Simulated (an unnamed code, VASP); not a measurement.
NaHg2 in VASP and in the unnamed code

```
Na Hg
1.0
     5.11696   -0.02009    0.00042
    -2.57587    4.38721    0.05828
     0.00027    0.04338    3.25137
Na Hg
1 2
Cartesian
  -2.5459 4.3685 0.2861
  0.0415 2.8812 1.5113
  2.4214 1.3331 1.5932
```

Alike in both runs: task single point; functional LDA; k mesh 5 × 5 × 6; occupations fermi-dirac, width 0.1 eV; no spin polarisation.

|  | VASP | unnamed code |
| --- | --- | --- |
| version | VASP 6.6.1 | unnamed code |
| potentials or method | VASP PAW LDA potentials, release 64 (Na_pv, Hg) | plane waves, PAW |
| plane-wave cutoff (eV) | 520 | 540 |
| valence electrons in the cell | 31 | 49 |

|  | VASP | unnamed code | unnamed code less VASP |
| --- | --- | --- | --- |
| pressure (GPa) | -2.4 | -2.6 | -0.24 |
| largest component of the traceless stress (GPa) | 1.07 | 0.96 | -0.116 |
| rms of the force components (eV/Å) | 0.255 | 0.240 | -0.0143 |

Atom by atom the forces differ by 0.015 eV/Å (rms over components). The two sets of potentials don't hold the same shells in valence. The unnamed code warned: «stress_scf_threshold_loose».

The runs have no spin-orbit coupling, so splittings on Hg are missing.
